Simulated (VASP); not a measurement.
# LaPb3 (Pm-3m) in VASP: single point with r2SCAN

Aim: the single point of LaPb3 with r2SCAN.

All numbers are computed with VASP 6.6.1; they aren't measurements. Logs are shortened: lines on timing, memory, paths and dates and some standing lists are left out, and cuts for length are marked.

**1. Starting point**

The structure is cubic, space group Pm-3m (No. 221). The conventional cell has a = 4.914 Å, b = 4.914 Å, c = 4.914 Å, α = 90.00°, β = 90.00°, γ = 90.00°. La (site symmetry m-3m) has 12 Pb at 3.47 Å as nearest neighbours. Around Pb (site symmetry 4/mmm) lie 4 La at 3.47 Å and 8 Pb at 3.47 Å.

**2. Single point, r2SCAN**

Input file POSCAR:

```
LaPb3
1.0
    4.9142400000      0.0000000000      0.0000000000
    0.0000000000      4.9142400000      0.0000000000
    0.0000000000      0.0000000000      4.9142400000
La Pb
1 3
Direct
    0.0000000000      0.0000000000      0.0000000000
    0.0000000000      0.5000000000      0.5000000000
    0.5000000000      0.0000000000      0.5000000000
    0.5000000000      0.5000000000      0.0000000000
```

Input file INCAR.step1:

```
PREC = Accurate
ENCUT = 520
ISMEAR = -1
SIGMA = 0.1
LREAL = False
LASPH = True
NELM = 60
NBANDS = 34
GGA = PE
ALGO = Normal
EDIFF = 1E-4
LWAVE = True
LCHARG = False
```

Input file INCAR.step2:

```
PREC = Accurate
ENCUT = 520
EDIFF = 1E-6
ISMEAR = -1
SIGMA = 0.1
LREAL = False
LASPH = True
NELM = 60
ALGO = Normal
ISIF = 2
LWAVE = False
LCHARG = False
METAGGA = R2SCAN
LMIXTAU = True
NBANDS = 34
ISTART = 1
```

Input file KPOINTS:

```
regular mesh
0
Gamma
  7 7 7
```

Potentials or basis: VASP PAW PBE potentials, release 64 (La, Pb_d).

Started as:

```sh
$ cat potpaw_PBE.64/La/POTCAR potpaw_PBE.64/Pb_d/POTCAR > POTCAR
$ cp INCAR.step1 INCAR
$ mpirun -np 1 vasp_std > vasp.out
$ cp INCAR.step2 INCAR
$ mpirun -np 1 vasp_std > vasp.out
```

OUTCAR:

```text
PREC = Accurate
   ENCUT = 520
   EDIFF = 1E-6
   ISMEAR = -1
   LREAL = False
   LASPH = True
   NELM = 60
   ISIF = 2
   METAGGA = R2SCAN
   ISTART = 1

 ion  position               nearest neighbor table
   1  0.000  0.000  0.000-   2 3.47   3 3.47   4 3.47   2 3.47   3 3.47   2 3.47   4 3.47   2 3.47
                             3 3.47   4 3.47   3 3.47   4 3.47
   2  0.000  0.500  0.500-   1 3.47   3 3.47   4 3.47   1 3.47   4 3.47   1 3.47   3 3.47   1 3.47
                             3 3.47   4 3.47   4 3.47   3 3.47
   3  0.500  0.000  0.500-   1 3.47   2 3.47   4 3.47   1 3.47   4 3.47   2 3.47   4 3.47   4 3.47
                             1 3.47   2 3.47   1 3.47   2 3.47
   4  0.500  0.500  0.000-   1 3.47   2 3.47   3 3.47   2 3.47   3 3.47   1 3.47   3 3.47   3 3.47
                             1 3.47   2 3.47   2 3.47   1 3.47

  LATTYP: Found a simple cubic cell.
 ALAT       =     4.9142400000

  Lattice vectors:

 A1 = (   4.9142400000,   0.0000000000,   0.0000000000)
 A2 = (   0.0000000000,   4.9142400000,   0.0000000000)
 A3 = (   0.0000000000,   0.0000000000,   4.9142400000)

Analysis of symmetry for initial positions (statically):
=====================================================================
 Subroutine PRICEL returns:
 Original cell was already a primitive cell.

 Routine SETGRP: Setting up the symmetry group for a
 simple cubic supercell.

 Subroutine GETGRP returns: Found 48 space group operations
 (whereof 48 operations were pure point group operations)
 out of a pool of 48 trial point group operations.

The static configuration has the point symmetry O_h .

Analysis of symmetry for dynamics (positions and initial velocities):
=====================================================================
 Subroutine PRICEL returns:
 Original cell was already a primitive cell.

 Routine SETGRP: Setting up the symmetry group for a
 simple cubic supercell.

 Subroutine GETGRP returns: Found 48 space group operations
 (whereof 48 operations were pure point group operations)
 out of a pool of 48 trial point group operations.

The dynamic configuration has the point symmetry O_h .

 Subroutine INISYM returns: Found 48 space group operations
 (whereof 48 operations are pure point group operations),
 and found     1 'primitive' translations

----------------------------------------------------------------------------------------

                                     Primitive cell

  volume of cell :     118.6777

  direct lattice vectors                    reciprocal lattice vectors
     4.914240000  0.000000000  0.000000000     0.203490265  0.000000000  0.000000000
     0.000000000  4.914240000  0.000000000     0.000000000  0.203490265  0.000000000
     0.000000000  0.000000000  4.914240000     0.000000000  0.000000000  0.203490265

  length of vectors
     4.914240000  4.914240000  4.914240000     0.203490265  0.203490265  0.203490265

  position of ions in fractional coordinates (direct lattice)
     0.000000000  0.000000000  0.000000000
     0.000000000  0.500000000  0.500000000
     0.500000000  0.000000000  0.500000000
     0.500000000  0.500000000  0.000000000

  ion indices of the primitive-cell ions
   primitive index   ion index
                 1           1
                 2           2
                 3           3
                 4           4

----------------------------------------------------------------------------------------

 KPOINTS: regular mesh

Automatic generation of k-mesh.
 Grid dimensions read from file:
 generate k-points for:    7    7    7

 Generating k-lattice:

  Cartesian coordinates                     Fractional coordinates (reciprocal lattice)
     0.029070038  0.000000000  0.000000000     0.142857143  0.000000000  0.000000000
     0.000000000  0.029070038  0.000000000     0.000000000  0.142857143  0.000000000
     0.000000000  0.000000000  0.029070038     0.000000000  0.000000000  0.142857143

  Length of vectors
     0.029070038  0.029070038  0.029070038

  Shift w.r.t. Gamma in fractional coordinates (k-lattice)
     0.000000000  0.000000000  0.000000000

 Subroutine IBZKPT returns following result:
 ===========================================

 Found     20 irreducible k-points:

 Following reciprocal coordinates:
            Coordinates               Weight
  0.000000  0.000000  0.000000      1.000000
  0.142857  0.000000  0.000000      6.000000
  0.285714  0.000000  0.000000      6.000000
  0.428571  0.000000  0.000000      6.000000
  0.142857  0.142857  0.000000     12.000000
  0.285714  0.142857  0.000000     24.000000
[... 12 lines left out ...]
  0.428571  0.428571  0.285714     24.000000
  0.428571  0.428571  0.428571      8.000000
   k-points           NKPTS =     20   k-points in BZ     NKDIM =     20   number of bands    NBANDS=     34
   number of dos      NEDOS =    301   number of ions     NIONS =      4
   total plane-waves  NPLWV =  64000
   dimension x,y,z NGX =    40 NGY =   40 NGZ =   40
   dimension x,y,z NGXF=    80 NGYF=   80 NGZF=   80
   ions per type =               1   3
   NGX,Y,Z   is equivalent  to a cutoff of  13.53, 13.53, 13.53 a.u.
   NGXF,Y,Z  is equivalent  to a cutoff of  27.06, 27.06, 27.06 a.u.
 SYSTEM =  unknown system
   PREC   = accura    normal or accurate (medium, high low for compatibility)
   ISTART =      1    job   : 0-new  1-cont  2-samecut
   ICHARG =      0    charge: 1-file 2-atom 10-const
   ISPIN  =      1    spin polarized calculation?
   LNONCOLLINEAR =      F non collinear calculations
   LSORBIT =      F    spin-orbit coupling
   LASPH  =      T    aspherical Exc in radial PAW
   ENCUT  =  520.0 eV  38.22 Ry    6.18 a.u.   9.14  9.14  9.14*2*pi/ulx,y,z
   NELM   =     60;   NELMIN=  2; NELMDL=  0     # of ELM steps
   EDIFF  = 0.1E-05   stopping-criterion for ELM
   LREAL  =      F    real-space projection
   EDIFFG = 0.1E-04   stopping-criterion for IOM
   NSW    =      0    number of steps for IOM
   IBRION =     -1    ionic relax: 0-MD 1-quasi-New 2-CG
   NFREE  =      0    steps in history (QN), initial steepest desc. (CG)
   ISIF   =      2    stress and relaxation
   ISYM   =      2    0-nonsym 1-usesym 2-fastsym
   POTIM  = 0.5000    time-step for ionic-motion
   TEBEG  =    0.0;   TEEND  =   0.0 temperature during run
   PSTRESS=    0.0 pullay stress
   NELECT =      53.0000    total number of electrons
   NUPDOWN=      -1.0000    fix difference up-down
   EMIN   =  10.00;   EMAX   =-10.00  energy-range for DOS
   EFERMI =   0.00;   METHOD = LEGACY
   ISMEAR =    -1;   SIGMA  =   0.10  broadening in eV -4-tet -1-fermi 0-gaus
   EFERMI_NEDOS =   21; number of points for ismear=-14 and -15
   IALGO  =     38    algorithm
   IMIX   =      4    mixing-type and parameters
     AMIX     =   0.40;   BMIX     =  1.00
     AMIX_MAG =   1.60;   BMIX_MAG =  1.00
  volume/ion in A,a.u.               =      29.67       200.22
  Fermi-wavevector in a.u.,A,eV,Ry     =   1.251345  2.364699 21.304880  1.565865
  Thomas-Fermi vector in A             =   2.385297
   LORBIT       =      0    0 simple, 1 ext, 2 COOP (PROOUT), +10 PAW based schemes
   METAGGA = R2SCAN    functional components
   LHFCALC =     F    Hartree Fock is set to
   AEXX    =    0.0000 exact exchange contribution
   IVDW    =     0    specifies the selected vdW correction
   LEPSILON=     F    determine dielectric tensor
   LRPA    =     F    only Hartree local field effects (RPA)
 non-spin polarized calculation
  energy-cutoff  :      520.00
  volume of cell :      118.68
 maximum number of plane-waves:      3217
 NGX is ok and might be reduce to    40
   NGX = 19   NGY = 19   NGZ = 19

 number of electron      52.9999983 magnetization

 Free energy of the ion-electron system (eV)
  ---------------------------------------------------
  ext. energy  EPLUGINS =         0.00000000
  ---------------------------------------------------
  free energy    TOTEN  =      -200.83843108 eV

  energy without entropy =     -200.77804432  energy(sigma->0) =     -200.80823770

 E-fermi :   8.2990     XC(G=0): -11.1176

 val. band max:        8.2644812148   @ k =   0.1429   0.0000   0.0000
 cond. band min:       8.3032274794   @ k =   0.2857   0.2857   0.1429
 fundamental gap:      0.0387462646
 Fermi energy:         8.2989600615

 k-point     1 :       0.0000    0.0000    0.0000
  band No.  band energies     occupation
      1     -26.0373      2.00000
      2      -9.4118      2.00000
      3      -9.4118      2.00000
      4      -9.4118      2.00000
      5      -9.3921      2.00000
      6      -9.3641      2.00000
[... 26 lines left out ...]
     33      10.1166      0.00000
     34      10.3130      0.00000

 k-point     2 :       0.1429    0.0000    0.0000
  band No.  band energies     occupation
      1     -26.0367      2.00000
      2      -9.5026      2.00000
      3      -9.4857      2.00000
      4      -9.4857      2.00000
      5      -9.4078      2.00000
      6      -9.3437      2.00000
[... 26 lines left out ...]
     33      10.3101      0.00000
     34      10.3517      0.00000

 k-point     3 :       0.2857    0.0000    0.0000
  band No.  band energies     occupation
      1     -26.0352      2.00000
      2      -9.6351      2.00000
      3      -9.5898      2.00000
      4      -9.5898      2.00000
      5      -9.3985      2.00000
      6      -9.2881      2.00000
[... 26 lines left out ...]
     33      10.3581      0.00000
     34      10.4472      0.00000
[... 556 lines left out ...]
 k-point    19 :       0.4286    0.4286    0.2857
  band No.  band energies     occupation
      1     -26.0305      2.00000
      2      -9.6630      2.00000
      3      -9.5246      2.00000
      4      -9.5158      2.00000
      5      -9.3086      2.00000
      6      -9.2819      2.00000
[... 26 lines left out ...]
     33      10.4032      0.00000
     34      10.7964      0.00000

 k-point    20 :       0.4286    0.4286    0.4286
  band No.  band energies     occupation
      1     -26.0299      2.00000
      2      -9.5461      2.00000
      3      -9.4580      2.00000
      4      -9.4580      2.00000
      5      -9.3135      2.00000
      6      -9.2978      2.00000
[... 26 lines left out ...]
     33      10.4265      0.00000
     34      11.1687      0.00000

------------------------ aborting loop because EDIFF is reached ----------------------------------------

  FORCE on cell =-STRESS in cart. coord.  units (eV):
  Direction    XX          YY          ZZ          XY          YZ          ZX
  --------------------------------------------------------------------------------------
  -------------------------------------------------------------------------------------
  Total        0.8094005      0.8094005      0.8094005     -0.0000000     -0.0000000      0.0000000
  in kB       10.9271017     10.9271017     10.9271017     -0.0000000     -0.0000000      0.0000000
  external PRESSURE =      10.9271017 kB  Pullay stress =       0.0000000 kB

 VOLUME and BASIS-vectors are now :
 -----------------------------------------------------------------------------
  energy-cutoff  :      520.00
  volume of cell :      118.68
      direct lattice vectors                 reciprocal lattice vectors
     4.914240000  0.000000000  0.000000000     0.203490265  0.000000000  0.000000000
     0.000000000  4.914240000  0.000000000     0.000000000  0.203490265  0.000000000
     0.000000000  0.000000000  4.914240000     0.000000000  0.000000000  0.203490265

 POSITION                                       TOTAL-FORCE (eV/Angst)
 -----------------------------------------------------------------------------------
      0.00000      0.00000      0.00000         0.000000      0.000000      0.000000
      0.00000      2.45712      2.45712         0.000000      0.000000      0.000000
      2.45712      0.00000      2.45712         0.000000      0.000000      0.000000
      2.45712      2.45712      0.00000         0.000000      0.000000      0.000000
 -----------------------------------------------------------------------------------
    total drift:                               -0.000000     -0.000000     -0.000000

  FREE ENERGIE OF THE ION-ELECTRON SYSTEM (eV)
  ---------------------------------------------------
  free  energy   TOTEN  =      -200.8384310785 eV

  energy  without entropy=     -200.7780443231  energy(sigma->0) =     -200.80823770
```

Run time: 4.2 min. Hardware: 1 thread of Intel Xeon 6975P-C (Granite Rapids), shared host; peak memory 0.3 GiB.

What came out:

```yaml
Free_energy: -200.8384 eV
Pressure: 1.1 GPa
Band_gap_on_the_k_mesh: none (metal or under the smearing width)
```

Caveat: the PAW data sets were made with another functional, which shifts forces and pressure a little.
